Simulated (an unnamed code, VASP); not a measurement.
**Be3N2: VASP beside the unnamed code**

Aim: how closely do two programs agree when they are given the same cell, functional and k mesh? The cell is taken from a series of runs on this material, whose earlier steps may have relaxed, scaled, displaced or heated it; both programs get it as it stands.

Program: the unnamed code. Level of theory: plane waves, with VASP 6.6.1 beside it; HSE06. Results are calculated unless marked as measured.

**1. Set-up**

The structure is trigonal, space group R3m (No. 160). Conventional cell: a = 2.868 Å, b = 2.868 Å, c = 14.745 Å, α = 90.00°, β = 90.00°, γ = 120.00°. Be has 3 N at 1.66 Å nearest. Nearest to Be lie 4 N at 1.67 to 1.86 Å. Nearest to Be lie 4 N at 1.70 to 1.80 Å. N has 5 Be at 1.66 to 1.70 Å nearest. Nearest to N lie 6 Be at 1.80 to 1.86 Å. Farther neighbours and most contacts between anions are not listed.

Structure file:

```cif
data_structure
_symmetry_space_group_name_H-M 'P 1'
_symmetry_Int_Tables_number 1
_cell_length_a 5.1863
_cell_length_b 5.1863
_cell_length_c 5.1863
_cell_angle_alpha 32.103
_cell_angle_beta 32.103
_cell_angle_gamma 32.103
_cell_volume 35.01
loop_
_atom_site_label
_atom_site_type_symbol
_atom_site_fract_x
_atom_site_fract_y
_atom_site_fract_z
_atom_site_occupancy
Be1 Be 0.85915 0.85915 0.85915 1
Be2 Be 0.31739 0.31739 0.31739 1
Be3 Be 0.08897 0.08897 0.08897 1
N4 N 0.20398 0.20398 0.20398 1
N5 N 0.70861 0.70861 0.70861 1
```

**2. The unnamed code: single point, HSE06**

The unnamed code runs on its PAW soft_1 files.

With cell and atoms fixed, the geometry can't cause a difference; cores, projectors, grids and the points listed under the comparison can.

The input, input.yaml:

```yaml
crystal:
  lattice:
    - [1.4340031061, 0.8279220793, 4.9148778194]
    - [-1.4340031061, 0.8279220793, 4.9148778194]
    - [0.0, -1.6558441586, 4.9148778194]
  atoms:
    - { symbol: Be, position: [0.8591497141, 0.8591497141, 0.8591497141] }
    - { symbol: Be, position: [0.3173933392, 0.3173933392, 0.3173933392] }
    - { symbol: Be, position: [0.0889674664, 0.0889674664, 0.0889674664] }
    - { symbol: "N", position: [0.2039753871, 0.2039753871, 0.2039753871] }
    - { symbol: "N", position: [0.7086140932, 0.7086140932, 0.7086140932] }
kpoints:
  mp_grid: { grid: [6, 6, 6] }
  band_path:
    path:
      - [0.0, 0.0, 0.0]
      - [-0.5, -0.5, -0.5]
      - [-0.5, -0.1855841, -0.8144159]
      - [-0.1855841, 0.1855841, -0.5]
      - [0.0, 0.0, -0.5]
      - [0.0, 0.34279205, -0.34279205]
      - [-0.34279205, 0.0, -0.65720795]
      - [-0.5, 0.0, -0.5]
    npoints: 1
hamiltonian:
  xc: hse06
  pseudopotentials: { kind: paw, paw: { folder: soft_1 } }
scf:
  occupations: { method: fixed }
  n_extra_bands: 5
output:
  eigenvalues: true
```

Started as:

```sh
> dft run input.yaml --threads 3 --pin off --max-ram 92160MiB --backend cuda --events-out ev --progress --plain --runs-dir out --devices 1 --max-vram 13GiB
```

Numbers of over 12 decimals in the logs are rounded to 6 here.

What it wrote:

```text
basis.fft_grid_basis auto: the FFT boxes are laid along the combinations [[1, 0, -1], [0, 1, -1], [0, 0, 1]] of the cell's own vectors, 2.868, 2.868 and 5.186 Å long. The dense box has 20×20×36 points. Along the cell's own vectors, as sized, it would have 36×36×36, 3.24 times as many. Of the 6 symmetry operations that the crystal satisfies within crystal.symmetry.tolerance (time reversal apart; of a slab, those that  [...]
scf.n_extra_bands = 5 over 8 filled bands (N_el = 16.0): the run solves 13 bands
GPUs: using 1 of 1 available (devices: 1).
Engine: dft, x86_64-unknown-linux-gnu
Pseudopotentials: kind: paw
Pseudopotential: Be, paw, valence charge 2, recommended cutoff 420 eV (normal), soft_1/Be.paw
Pseudopotential: N, paw, valence charge 5, recommended cutoff 420 eV (normal), soft_1/N.paw
Functional definition: HSE06
  parameter a = 0.25
  parameter omega = 0.11/bohr
  exchange = pbe_x - a*pbe_x_sr(omega) + a*exact_x_sr(omega)
  correlation = pbe_c
davidson cushion auto → on  (no smearing: the cushion is to keep the highest requested band from converging to the state above it; pin scf.eigensolver.cushion to override)
device memory: the entry about to start is reckoned to put 0.5 GiB on a device that reports 40.4 GiB free (of which the cap on the GPU budget leaves the run 13.0 GiB)
GPU FFT provider: cuFFT
GPU libraries: cuBLAS 13.8.2, cuFFT 12.4.0, cuSOLVER 12.3.4
Crystal: 5 atoms, lattice volume = 35.011 Å³
Basis set: ecut = 420 eV, 671 PW (Γ), FFT grids on a1−a3, a2−a3, a3
Bands: 13, of which v1, the nominal top of the filled ones, is band 8 counted from 1 (7 counted from 0)
Symmetry: 6 space group operations
Space group: R3m (ITA 160), of the structure as read, at distance tolerance 3.3e-5 Å
k-points: 32 of 216 (time reversal used)
Non-local potential: Be, projectors of the file, l = 0: 2, l = 1: 2, l = 2: 1
Non-local potential: N, projectors of the file, l = 0: 2, l = 1: 2, l = 2: 1
PAW form: soft (Blöchl's): semilocal exchange-correlation on the pseudo side does not see the compensation charge
PAW frozen core: Be, regenerated for the run's functional, and the local potential with it (the file was generated under x = pbe(κ = 0.804, μ = 0.219515), c = pbe(β = 0.066725))
PAW frozen core: N, regenerated for the run's functional, and the local potential with it (the file was generated under x = pbe(κ = 0.804, μ = 0.219515), c = pbe(β = 0.066725))
PAW one-centre angular grid: Be, 110 points (default); XC on 64 Gauss nodes
PAW one-centre angular grid: N, 110 points (default); XC on 64 Gauss nodes
Initial density: superposition of atomic densities (chi_scale 0.1, normalization cell, long waves kept (reshape's long-wave potential 0.01 eV rms))
Initial wavefunctions: pseudopotential atomic-orbital guess
GPU buffer pool allocated for 14400 grid points (all kernels)
GPU transforms: local potential and band sums: pruned to the plane-wave sphere, on 20×20×36
Functional: x = pbe(κ = 0.804, μ = 0.219515), c = pbe(β = 0.066725), warm-up for x = pbe(κ = 0.804, μ = 0.219515) + 0.25 (exact − pbe) at short range (hse, ω = 0.207870 Å⁻¹), c = pbe(β = 0.066725); HSE06 as pw.x's `hse` composes it (authors' and Libxc's form: `xc: wpbeh`)
SCF iter   1: F=—  HF=-1053.054648 eV  |F-HF|=—  |Δ(HF+E_count)|=         —  Δρ=1.19e-1  dr2=5.82e0  ethr=1.00e-1  ⟨swp⟩=5.2  Hψ=1650  notcnv=0
preconditioner: auto → none  [insulator: Δε(μ)=4.299 eV  Ē_g=15.564 eV  n_scr=2 (ndim 8)  ℏωp=25.1 eV  f_vac=0.000]
SCF iter   2: F=—  HF=-1051.522295 eV  |F-HF|=—  |Δ(HF+E_count)|=    1.53e0  Δρ=6.22e-2  dr2=8.13e-1  ethr=3.64e-2  ⟨swp⟩=3.2  Hψ=1188  notcnv=0  defer=2
SCF iter   3: F=—  HF=-1051.322045 eV  |F-HF|=—  |Δ(HF+E_count)|=   2.00e-1  Δρ=2.13e-2  dr2=9.29e-2  ethr=5.08e-3  ⟨swp⟩=3.0  Hψ=1067  notcnv=0
SCF iter   4: F=—  HF=-1051.336828 eV  |F-HF|=—  |Δ(HF+E_count)|=   1.48e-2  Δρ=1.12e-2  dr2=5.40e-2  ethr=5.80e-4  ⟨swp⟩=3.1  Hψ=1134  notcnv=0
iter 5 solved again at ethr=5.08e-6 eV; its pass at ethr=3.37e-4 eV (dr2=8.12e-4 eV) is discarded
SCF iter   5: F=—  HF=-1051.322547 eV  |F-HF|=—  |Δ(HF+E_count)|=   1.43e-2  Δρ=1.62e-3  dr2=7.83e-4  ethr=5.08e-6  ⟨swp⟩=3.8  Hψ=2256  notcnv=0
SCF iter   6: F=-1051.322242 eV  HF=-1051.322340 eV  |F-HF|=9.80e-5  |Δ(HF+E_count)|=   2.07e-4  Δρ=4.81e-4  dr2=1.34e-4  ethr=4.89e-6  ⟨swp⟩=3.1  Hψ=1218  notcnv=0
SCF 1 stopped early in 6 iterations: F = -1051.322242 eV  dr2 = 1.34e-4
  greatest PAW one-centre occupation: 0.787 electrons in one spin orbital (limit 2), on the N atom at site 3 (counted from 0), in its partial waves of l = 0
device memory: the entry about to start is reckoned to put 1.2 GiB on a device that reports 40.6 GiB free (of which the cap on the GPU budget leaves the run 13.0 GiB)
GPU FFT provider: cuFFT
GPU libraries: cuBLAS 13.8.2, cuFFT 12.4.0, cuSOLVER 12.3.4
Initial density: handed on by an earlier stage of this run
Initial wavefunctions: those handed on with the density
GPU buffer pool allocated for 14400 grid points (all kernels)
GPU transforms: local potential and band sums: pruned to the plane-wave sphere, on 20×20×36
Functional: x = pbe(κ = 0.804, μ = 0.219515) + 0.25 (exact − pbe) at short range (hse, ω = 0.207870 Å⁻¹), c = pbe(β = 0.066725); HSE06 as pw.x's `hse` composes it (authors' and Libxc's form: `xc: wpbeh`)
Exchange kernel: α = 0.2500, screened, ω = 0.2079 Å⁻¹, Wigner–Seitz truncation, v(0) = 1040.6665 eV·Å³, q-mesh 6×6×6, nearest image of the exchange supercell L = 17.21 Å, pair-density grid 18×18×36, without the augmentation charges, whose exchange is taken in its separable form by FFT convolution over the k-point mesh (the finest that the files' search goes to), smooth part of the exact exchange by density-matrix convolution in up to 1.72 GiB of GPU memory as planned if the GPU has room (build and FFT work areas not counted)
Frozen-core exchange: fock
SCF iter   1: F=—  HF=-1051.732859 eV  |F-HF|=—  |Δ(HF+E_count)|=         —  Δρ=6.86e-3  dr2=8.31e-3  ethr=8.40e-6  ⟨swp⟩=7.1  Hψ=2112  notcnv=0
preconditioner: auto → none  [insulator: Δε(μ)=3.964 eV  Ē_g=16.856 eV  n_scr=2 (ndim 8)  ℏωp=25.1 eV  f_vac=0.000]
SCF iter   2: F=—  HF=-1051.730517 eV  |F-HF|=—  |Δ(HF+E_count)|=   2.34e-3  Δρ=3.74e-3  dr2=3.12e-3  ethr=8.40e-6  ⟨swp⟩=3.0  Hψ=1322  notcnv=0
SCF iter   3: F=—  HF=-1051.729425 eV  |F-HF|=—  |Δ(HF+E_count)|=   1.09e-3  Δρ=7.54e-4  dr2=5.66e-4  ethr=8.40e-6  ⟨swp⟩=3.2  Hψ=1268  notcnv=0
SCF iter   4: F=—  HF=-1051.733970 eV  |F-HF|=—  |Δ(HF+E_count)|=   4.55e-3  Δρ=5.53e-4  dr2=1.01e-4  ethr=1.05e-6  ⟨swp⟩=4.2  Hψ=1475  notcnv=0
SCF iter   5: F=—  HF=-1051.733931 eV  |F-HF|=—  |Δ(HF+E_count)|=   3.92e-5  Δρ=7.85e-5  dr2=8.48e-6  ethr=5.98e-7  ⟨swp⟩=2.2  Hψ=966  notcnv=0
SCF iter   6: F=—  HF=-1051.733979 eV  |F-HF|=—  |Δ(HF+E_count)|=   4.82e-5  Δρ=1.06e-4  dr2=5.05e-6  ethr=9.14e-9  ⟨swp⟩=5.0  Hψ=1533  notcnv=0  defer=3
SCF iter   7: F=-1051.733978 eV  HF=-1051.733978 eV  |F-HF|=2.28e-8  |Δ(HF+E_count)|=   1.54e-6  Δρ=8.75e-6  dr2=2.58e-7  ethr=9.14e-9  ⟨swp⟩=3.2  Hψ=1314  notcnv=0
SCF 2 stopped early in 7 iterations: F = -1051.733978 eV  dr2 = 2.58e-7
  greatest PAW one-centre occupation: 0.789 electrons in one spin orbital (limit 2), on the N atom at site 3 (counted from 0), in its partial waves of l = 0
hybrid outer 1: dexx = +4.991e-3 eV, tail = 5.89e-6 eV
GPU FFT provider: cuFFT
GPU libraries: cuBLAS 13.8.2, cuFFT 12.4.0, cuSOLVER 12.3.4
GPU buffer pool allocated for 14400 grid points (all kernels)
GPU transforms: local potential and band sums: pruned to the plane-wave sphere, on 20×20×36
Exchange kernel: α = 0.2500, screened, ω = 0.2079 Å⁻¹, Wigner–Seitz truncation, v(0) = 1040.6665 eV·Å³, q-mesh 6×6×6, nearest image of the exchange supercell L = 17.21 Å, pair-density grid 18×18×36, without the augmentation charges, whose exchange is taken in its separable form by FFT convolution over the k-point mesh (the finest that the files' search goes to), smooth part of the exact exchange by density-matrix convolution in up to 1.72 GiB of GPU memory as planned if the GPU has room (build and FFT work areas not counted)
Frozen-core exchange: fock
SCF iter   1: F=—  HF=-1051.733944 eV  |F-HF|=—  |Δ(HF+E_count)|=         —  Δρ=2.01e-5  dr2=5.70e-8  ethr=1.84e-7  ⟨swp⟩=3.3  Hψ=1123  notcnv=0
preconditioner: auto → none  [insulator: Δε(μ)=3.987 eV  Ē_g=16.855 eV  n_scr=2 (ndim 8)  ℏωp=25.1 eV  f_vac=0.000]
iter 2 solved again at ethr=2.93e-11 eV; its pass at ethr=3.15e-10 eV (dr2=4.69e-9 eV) is discarded
SCF iter   2: F=-1051.733944 eV  HF=-1051.733944 eV  |F-HF|=5.12e-9  |Δ(HF+E_count)|=   3.42e-8  Δρ=6.77e-6  dr2=1.16e-8  ethr=2.93e-11  ⟨swp⟩=2.1  Hψ=2397  notcnv=0
SCF 3 converged in 2 iterations: F = -1051.733944 eV  dr2 = 1.16e-8
hybrid outer 2: dexx = +5.991e-8 eV, tail = 2.82e-8 eV, Δε = 1.01e-3 eV (about 7.25e-5 eV left of the loop's levels)
device memory: the entry about to start is reckoned to put 0.3 GiB on a device that reports 41.1 GiB free (of which the cap on the GPU budget leaves the run 13.0 GiB)
NSCF: frozen V_eff on 8 k-points
hybrid SCF converged: 2 outer / 9 inner (+6 warm-up), last move |dexx| = 5.99e-8 eV, tail = 2.82e-8 eV
Stability not checked: this state was not tested for a lower state beside it, because the functional holds exact exchange (a hybrid, or Hartree-Fock), whose exchange loop this test does not read (fock_operator; see scf.lower_state_search)
Free energy (F): -1051.733944 eV
Frozen-core exchange: fock
Harris-Foulkes:  -1051.733944 eV  (|F-HF|=5.12e-9)
Internal energy: -1051.733944 eV  (E = F + TS)
E sigma→0 (E₀):  -1051.733944 eV
Fermi energy:    6.742593 eV
--- Per-component energies (eV) ---
  E_band       = 2.014214
  E_kinetic    = 326.660633
  E_local      = -385.618064  (includes V_loc(G=0)·N_el)
  E_nonlocal   = 79.010397
  E_hartree    = 132.966358
  E_xc         = -147.654089
  E_vxc        = -173.080413  (∫ρ·V_xc dr)
  E_exx        = -36.266572  (= α·E_x^exact, valence–valence)
  E_paw        = -431.548708  (= ΣΔE_a)
  E_vpaw       = -38.359469  (= ΣTr[D̂ρ^β])
  E_aug_tail   = 0.001779  (compensation charges beyond the density's cutoff)
  E_ewald      = -589.215683
  E_core_change = -0.069995  (= ΣΔE_core)
  E_smearing   = -0.000000  (= −TS)
  E_closure    = -0.000000  (closes the sum)
  Σ components = -1051.733944   (vs F -1051.733944, Δ=0.00e0)
--- Band table (eV; the first three rows and the last of 32) ---
  k-point 0: bands = [... 4 lower, 5.5683, 6.3276, 6.7426, 6.7426, 13.9357, 15.9495, 16.6066, 16.6066, ... 1 higher]
  k-point 1: bands = [... 4 lower, 5.0117, 5.0361, 6.0651, 6.0899, 14.8486, 15.7457, 17.3283, 17.8140, ... 1 higher]
  k-point 2: bands = [... 4 lower, 2.4622, 4.1134, 4.9768, 5.1165, 14.2402, 15.3609, 18.1153, 18.4142, ... 1 higher]
  k-point 31: bands = [... 4 lower, 5.8386, 5.8386, 6.3567, 6.3567, 14.9898, 16.9414, 17.4041, 17.4041, ... 1 higher]
```

Elapsed: 22 s, on 1 × NVIDIA H100 80GB HBM3 (shared by up to 6 runs) with 3 threads of AMD EPYC 7R13 (Zen 3), shared host; peak memory 1.5 GiB.

Reading the cycles: dr2 is the Hartree energy of the density residual (eV), the measure of convergence; HF is the Harris–Foulkes estimate of the energy, which meets the free energy F at convergence.

(Part 1 of 2 ends here.)

[Lines on the potential files, build, host, timing and source positions are cut from VASP's logs without a mark.]

[Logs are printed without paths, hosts, clocks, repeated set-up lines and the standing remarks that a program may print on its own settings, such as how far it seeks lower states.]

[Hosts, paths, dates, database ids (printed as entryN), source tags and the programs' standing remarks are cut or masked in the printed files.]

[VASP runs that did not converge can be left out without a line of their own.]
